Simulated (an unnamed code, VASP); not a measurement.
# Cross-check of As2O5 between VASP and the unnamed code, part 2 of 3

Wanted: the spread between two codes on one cell, functional and k mesh. Of the first pair: The structure shown is the start of the unnamed-code relaxation below; VASP solves that cell, so the two are compared at the walk's first step.

VASP 6.6.1 and the unnamed code.

So far: Set-up; the unnamed code: relaxation, PBE.

### 3. VASP: single point, PBE, start cell, pair 1

Level of this step: PBE; plane waves and PAW (As, O) (VASP).

The same cell, functional, mesh and smearing now go to VASP, with its own data sets.

Lines of VASP's logs that name or quote its potential files are left out.

INCAR

```
SYSTEM = As2O5
PREC = Accurate
ENCUT = 520
EDIFF = 1E-06
NELM = 120
ISMEAR = -1
SIGMA = 0.02
LREAL = .FALSE.
ALGO = Normal
GGA = PE
NBANDS = 100
LORBIT = 11
LWAVE = .FALSE.
LCHARG = .FALSE.
ISIF = 2
LASPH = .TRUE.
GGA_COMPAT = .FALSE.
EFERMI = MIDGAP
KPAR = 4
```

POSCAR

```
As2O5
1.0
    4.6260000000      0.0000000000      0.0000000000
    0.0000000000      8.4490000000      0.0000000000
    0.0000000000      0.0000000000      8.6460000000
As O
8 20
Direct
    0.6220000000      0.3475999527      0.5983999537
    0.1220000000      0.1524000473      0.4016000463
    0.8780000000      0.6524000473      0.0983999537
    0.3780000000      0.8475999527      0.9016000463
    0.6161999568      0.9673000355      0.2161999769
    0.1161999568      0.5326999645      0.7838000231
    0.8838000432      0.0326999645      0.7161999769
    0.3838000432      0.4673000355      0.2838000231
    0.9053000432      0.3151000118      0.4600000000
    0.4053000432      0.1848999882      0.5400000000
    0.5946999568      0.6848999882      0.9600000000
    0.0946999568      0.8151000118      0.0400000000
    0.1385000000      0.6074000473      0.2535000000
    0.6385000000      0.8925999527      0.7465000000
    0.3615000000      0.3925999527      0.7535000000
    0.8615000000      0.1074000473      0.2465000000
    0.6670000000      0.4832000237      0.1681999769
    0.1670000000      0.0167999763      0.8318000231
    0.8330000000      0.5167999763      0.6681999769
    0.3330000000      0.9832000237      0.3318000231
    0.2886999568      0.2763000355      0.2513000231
    0.7886999568      0.2236999645      0.7486999769
    0.2113000432      0.7236999645      0.7513000231
    0.7113000432      0.7763000355      0.2486999769
    0.4476000865      0.4945000592      0.4746000463
    0.9476000865      0.0054999408      0.5253999537
    0.0523999135      0.5054999408      0.9746000463
    0.5523999135      0.9945000592      0.0253999537
```

KPOINTS

```
Automatic mesh
0
Gamma
6 4 4
0 0 0
```

PAW data sets: As and O (PBE family, release 64).

Started as:

```
mpirun -np 4 vasp_std
```

Numbers of over 12 decimals in the logs are rounded to 6 here.

The log of the run:

```text
[banner, memory and clock lines left out]
running    4 mpi-ranks, on    1 nodes
 distrk:  each k-point on    1 cores,    4 groups
 distr:  one band on    1 cores,    1 groups

 POSCAR found type information on POSCAR AsO
 POSCAR found :  2 types and      28 ions
|                                                                             |
|               ----> ADVICE to this user running VASP <----                  |
|                                                                             |
|     You have a (more or less) 'large supercell' and for larger cells it     |
|     might be more efficient to use real-space projection operators.         |
|     Therefore, try LREAL= Auto in the INCAR file.                           |
|     Mind: For very accurate calculation, you might also keep the            |
|     reciprocal projection scheme (i.e. LREAL=.FALSE.).                      |
|                                                                             |

 LDA part: xc-table for (Slater+PW92), standard interpolation
 POSCAR, INCAR and KPOINTS ok, starting setup
 FFT: planning ... GRIDC
 FFT: planning ... GRID_SOFT
 FFT: planning ... GRID
 WAVECAR not read
 entering main loop
       N       E                     dE             d eps       ncg     rms          rms(c)
DAV:   1     0.110233304431E+04    0.11023E+04   -0.86122E+04  7256   0.151E+03
DAV:   2    -0.113592643755E+03   -0.12159E+04   -0.11847E+04  8888   0.344E+02
DAV:   3    -0.192967190550E+03   -0.79375E+02   -0.78430E+02  8608   0.925E+01
DAV:   4    -0.194368363390E+03   -0.14012E+01   -0.13932E+01  8760   0.128E+01
DAV:   5    -0.194398832358E+03   -0.30469E-01   -0.30398E-01  8400   0.177E+00    0.379E+01
DAV:   6    -0.165150421723E+03    0.29248E+02   -0.11167E+02  8096   0.334E+01    0.158E+01
DAV:   7    -0.165051879271E+03    0.98542E-01   -0.60421E+00  8592   0.747E+00    0.614E+00
DAV:   8    -0.164870590533E+03    0.18129E+00   -0.26450E-01  8544   0.211E+00    0.250E+00
DAV:   9    -0.164846372689E+03    0.24218E-01   -0.69654E-02  8392   0.120E+00    0.261E-01
DAV:  10    -0.164847988822E+03   -0.16161E-02   -0.11622E-02  8536   0.393E-01    0.222E-01
DAV:  11    -0.164848322171E+03   -0.33335E-03   -0.87998E-04  8616   0.155E-01    0.105E-01
DAV:  12    -0.164848495082E+03   -0.17291E-03   -0.33866E-04  8216   0.730E-02    0.257E-02
DAV:  13    -0.164848500759E+03   -0.56765E-05   -0.58005E-05  8464   0.342E-02    0.120E-02
DAV:  14    -0.164848500288E+03    0.47029E-06   -0.75040E-06  8344   0.149E-02
   1 F= -.16484850E+03 E0= -.16484850E+03  d E =0.000000E+00
```

OUTCAR, selected parts (step 3):

```text
ion  position               nearest neighbor table
   1  0.622  0.348  0.598-  10 1.77   9 1.80  25 1.83  19 1.83  22 1.84  15 1.84
   2  0.122  0.152  0.402-   9 1.77  10 1.80  26 1.83  20 1.83  21 1.84  16 1.84
   3  0.878  0.652  0.098-  12 1.77  11 1.80  27 1.83  17 1.83  24 1.84  13 1.84
   4  0.378  0.848  0.902-  11 1.77  12 1.80  28 1.83  18 1.83  23 1.84  14 1.84
   5  0.616  0.967  0.216-  20 1.65  16 1.66  28 1.69  24 1.70
   6  0.116  0.533  0.784-  19 1.65  15 1.66  27 1.69  23 1.70
   7  0.884  0.033  0.716-  18 1.65  14 1.66  26 1.69  22 1.70
   8  0.384  0.467  0.284-  17 1.65  13 1.66  25 1.69  21 1.70
   9  0.905  0.315  0.460-   2 1.77   1 1.80
  10  0.405  0.185  0.540-   1 1.77   2 1.80
  11  0.595  0.685  0.960-   4 1.77   3 1.80
  12  0.095  0.815  0.040-   3 1.77   4 1.80
  13  0.139  0.607  0.254-   8 1.66   3 1.84
  14  0.639  0.893  0.746-   7 1.66   4 1.84
  15  0.361  0.393  0.754-   6 1.66   1 1.84
  16  0.861  0.107  0.246-   5 1.66   2 1.84
  17  0.667  0.483  0.168-   8 1.65   3 1.83
  18  0.167  0.017  0.832-   7 1.65   4 1.83
  19  0.833  0.517  0.668-   6 1.65   1 1.83
  20  0.333  0.983  0.332-   5 1.65   2 1.83
  21  0.289  0.276  0.251-   8 1.70   2 1.84
  22  0.789  0.224  0.749-   7 1.70   1 1.84
  23  0.211  0.724  0.751-   6 1.70   4 1.84
  24  0.711  0.776  0.249-   5 1.70   3 1.84
  25  0.448  0.495  0.475-   8 1.69   1 1.83
  26  0.948  0.005  0.525-   7 1.69   2 1.83
  27  0.052  0.505  0.975-   6 1.69   3 1.83
  28  0.552  0.995  0.025-   5 1.69   4 1.83

  LATTYP: Found a simple orthorhombic cell.
 ALAT       =     4.6260000000
 B/A-ratio  =     1.8264159101
 C/A-ratio  =     1.8690012970

 Subroutine GETGRP returns: Found  4 space group operations
 (whereof  1 operations were pure point group operations)

The static configuration has the point symmetry C_1 .
 The point group associated with its full space group is D_2 .

 Found     36 irreducible k-points:

   k-points           NKPTS =     36   k-points in BZ     NKDIM =     36   number of bands    NBANDS=    100

   dimension x,y,z NGX =    36 NGY =   64 NGZ =   64
   dimension x,y,z NGXF=    72 NGYF=  128 NGZF=  128

   ENCUT  =  520.0 eV  38.22 Ry    6.18 a.u.   8.60 15.71 16.08*2*pi/ulx,y,z

   NELECT =     160.0000    total number of electrons

 k-points in reciprocal lattice and weights: Automatic mesh
   0.00000000  0.00000000  0.00000000       0.010
   0.16666667  0.00000000  0.00000000       0.021
   0.33333333  0.00000000  0.00000000       0.021
   0.50000000  0.00000000  0.00000000       0.010
   0.00000000  0.25000000  0.00000000       0.021
   0.16666667  0.25000000  0.00000000       0.042
   0.33333333  0.25000000  0.00000000       0.042
   0.50000000  0.25000000  0.00000000       0.021
   0.00000000  0.50000000  0.00000000       0.010
[...]
0.33333333  0.50000000  0.50000000       0.021
   0.50000000  0.50000000  0.50000000       0.010

 average (electrostatic) potential at core
       1 -53.9447       2 -53.9447       3 -53.9447       4 -53.9447       5 -53.6888
       6 -53.6888       7 -53.6888       8 -53.6888       9 -72.1561      10 -72.1561
      11 -72.1561      12 -72.1561      13 -72.7740      14 -72.7740      15 -72.7740
      16 -72.7740      17 -72.8431      18 -72.8431      19 -72.8431      20 -72.8431
      21 -72.9031      22 -72.9031      23 -72.9031      24 -72.9031      25 -72.9386
      26 -72.9386      27 -72.9386      28 -72.9386

 E-fermi :   2.8285

 k-point     1 :       0.0000    0.0000    0.0000
  band No.  band energies     occupation
    ...
     76       0.8534      2.00000
     77       0.9811      2.00000
     78       1.0021      2.00000
     79       1.6907      2.00000
     80       1.8005      2.00000
     81       3.8564      0.00000
     82       6.0729      0.00000
     83       6.1327      0.00000
     84       6.1768      0.00000
     85       7.5199      0.00000
    ...

 k-point     2 :       0.1667    0.0000    0.0000
  band No.  band energies     occupation
    ...
     76       0.9280      2.00000
     77       1.0182      2.00000
     78       1.0819      2.00000
     79       1.6131      2.00000
     80       1.7400      2.00000
     81       4.3190      0.00000
     82       5.5373      0.00000
     83       5.9895      0.00000
     84       6.8900      0.00000
     85       7.2401      0.00000
    ...

 k-point     3 :       0.3333    0.0000    0.0000
  band No.  band energies     occupation
    ...
     76       0.9124      2.00000
     77       1.0854      2.00000
     78       1.2596      2.00000
     79       1.4272      2.00000
     80       1.5631      2.00000
     81       5.3066      0.00000
     82       5.3599      0.00000
     83       5.6308      0.00000
     84       6.5955      0.00000
     85       7.3451      0.00000
    ...

  Total       29.6138953     30.8143146     29.0730610      0.0000000      0.0000000      0.0000000
  in kB      140.4041513    146.0955290    137.8399706      0.0000000      0.0000000      0.0000000
  external PRESSURE =     141.4465503 kB  Pullay stress =       0.0000000 kB

  energy-cutoff  :      520.00
  volume of cell :      337.93
      direct lattice vectors                 reciprocal lattice vectors
     4.626000000  0.000000000  0.000000000     0.216169477  0.000000000  0.000000000
     0.000000000  8.449000000  0.000000000     0.000000000  0.118357202  0.000000000
     0.000000000  0.000000000  8.646000000     0.000000000  0.000000000  0.115660421

 POSITION                                       TOTAL-FORCE (eV/Angst)
 -----------------------------------------------------------------------------------
      2.87737      2.93687      5.17377         0.059595     -0.107616     -0.016471
      0.56437      1.28763      3.47223         0.059595      0.107616      0.016471
      4.06163      5.51213      0.85077        -0.059595      0.107616     -0.016471
      1.74863      7.16137      7.79523        -0.059595     -0.107616      0.016471
      2.85054      8.17272      1.86927         0.482046     -0.383740     -0.324715
      0.53754      4.50078      6.77673         0.482046      0.383740      0.324715
      4.08846      0.27628      6.19227        -0.482046      0.383740     -0.324715
      1.77546      3.94822      2.45373        -0.482046     -0.383740      0.324715
      4.18792      2.66228      3.97716        -0.035632      0.649880     -0.343627
      1.87492      1.56222      4.66884        -0.035632     -0.649880      0.343627
      2.75108      5.78672      8.30016         0.035632     -0.649880     -0.343627
      0.43808      6.88678      0.34584         0.035632      0.649880      0.343627
      0.64070      5.13192      2.19176        -0.834138      1.043489      0.269628
      2.95370      7.54158      6.45424        -0.834138     -1.043489     -0.269628
      1.67230      3.31708      6.51476         0.834138     -1.043489      0.269628
      3.98530      0.90742      2.13124         0.834138      1.043489     -0.269628
      3.08554      4.08256      1.45426         1.459839     -0.627627     -0.991530
      0.77254      0.14194      7.19174         1.459839      0.627627      0.991530
      3.85346      4.36644      5.77726        -1.459839      0.627627     -0.991530
      1.54046      8.30706      2.86874        -1.459839     -0.627627      0.991530
      1.33553      2.33446      2.17274        -0.033926     -0.690066     -0.690902
      3.64853      1.89004      6.47326        -0.033926      0.690066      0.690902
      0.97747      6.11454      6.49574         0.033926      0.690066     -0.690902
      3.29047      6.55896      2.15026         0.033926     -0.690066      0.690902
      2.07060      4.17803      4.10339         0.114401      0.746908      0.958295
      4.38360      0.04647      4.54261         0.114401     -0.746908     -0.958295
      0.24240      4.27097      8.42639        -0.114401     -0.746908      0.958295
      2.55540      8.40253      0.21961        -0.114401      0.746908     -0.958295
 -----------------------------------------------------------------------------------
    total drift:                               -0.000000      0.000001     -0.000000

  FREE ENERGIE OF THE ION-ELECTRON SYSTEM (eV)
  ---------------------------------------------------
  free  energy   TOTEN  =      -164.8485002884 eV

  energy  without entropy=     -164.8485002884  energy(sigma->0) =     -164.84850029

 total charge
# of ion       s       p       d       tot
------------------------------------------
    1        1.023   1.286   0.430   2.739
    2        1.023   1.286   0.430   2.739
    3        1.023   1.286   0.430   2.739
    4        1.023   1.286   0.430   2.739
    5        1.076   1.493   0.468   3.037
    6        1.076   1.493   0.468   3.037
    7        1.076   1.493   0.468   3.037
    8        1.076   1.493   0.468   3.037
    9        1.573   3.543   0.000   5.116
   10        1.573   3.543   0.000   5.116
   11        1.573   3.543   0.000   5.116
   12        1.573   3.543   0.000   5.116
   13        1.576   3.547   0.000   5.124
   14        1.576   3.547   0.000   5.124
   15        1.576   3.547   0.000   5.124
   16        1.576   3.547   0.000   5.124
   17        1.576   3.556   0.000   5.132
   18        1.576   3.556   0.000   5.132
   19        1.576   3.556   0.000   5.132
   20        1.576   3.556   0.000   5.132
   21        1.581   3.518   0.000   5.099
   22        1.581   3.518   0.000   5.099
   23        1.581   3.518   0.000   5.099
   24        1.581   3.518   0.000   5.099
   25        1.580   3.528   0.000   5.108
   26        1.580   3.528   0.000   5.108
   27        1.580   3.528   0.000   5.108
   28        1.580   3.528   0.000   5.108
--------------------------------------------------
tot         39.939  81.886   3.593 125.419

[... 3 further parts left out ...]
```

The run ends at a pressure of 14.14 GPa, with forces up to 1.9 eV/Å.

### 4. Comparison

Known differences besides the potentials themselves: the data sets hold 240 valence electrons in the unnamed code (on its default PAW (the set named soft_2) files) and 160 in VASP; the cutoff is 420 eV in the unnamed code and 520 eV in VASP. Total energies have different zeros and are not compared.

Forces on 7 of the 28 atoms, those with the largest forces and the largest differences (eV/Å; atoms numbered as in POSCAR):

| atom | unnamed code x, y, z | VASP x, y, z |
| --- | --- | --- |
| O13 | -0.576, 0.749, 0.308 | -0.834, 1.043, 0.270 |
| O14 | -0.576, -0.749, -0.308 | -0.834, -1.043, -0.270 |
| O15 | 0.576, -0.749, 0.308 | 0.834, -1.043, 0.270 |
| O17 | 1.139, -0.623, -0.743 | 1.460, -0.628, -0.992 |
| O18 | 1.139, 0.623, 0.743 | 1.460, 0.628, 0.992 |
| O19 | -1.139, 0.623, -0.743 | -1.460, 0.628, -0.992 |
| O20 | -1.139, -0.623, 0.743 | -1.460, -0.628, 0.992 |

The forces differ by 164 meV/Å r.m.s., which is 25.2 % of the r.m.s. force of 0.649 eV/Å (both taken over all components).

### 5. The unnamed code: relaxation, PBE

This run makes the geometry at which the two programs are then compared. The cell compared in this pair holds 359.19 Å³, against 337.93 Å³ for the pair before.

The structure compared here is the end of the unnamed-code relaxation.

This is the run of step 2 again, met here at its other cell.

[end of part 2 of 3]

[Lines on the potential files, build, host, timing and source positions are cut from VASP's logs without a mark.]

[Logs are printed without paths, hosts, clocks, repeated set-up lines and the standing remarks that a program may print on its own settings, such as how far it seeks lower states.]

[Hosts, paths, dates, database ids (printed as entryN), source tags and the programs' standing remarks are cut or masked in the printed files.]

[VASP runs that did not converge can be left out without a line of their own.]
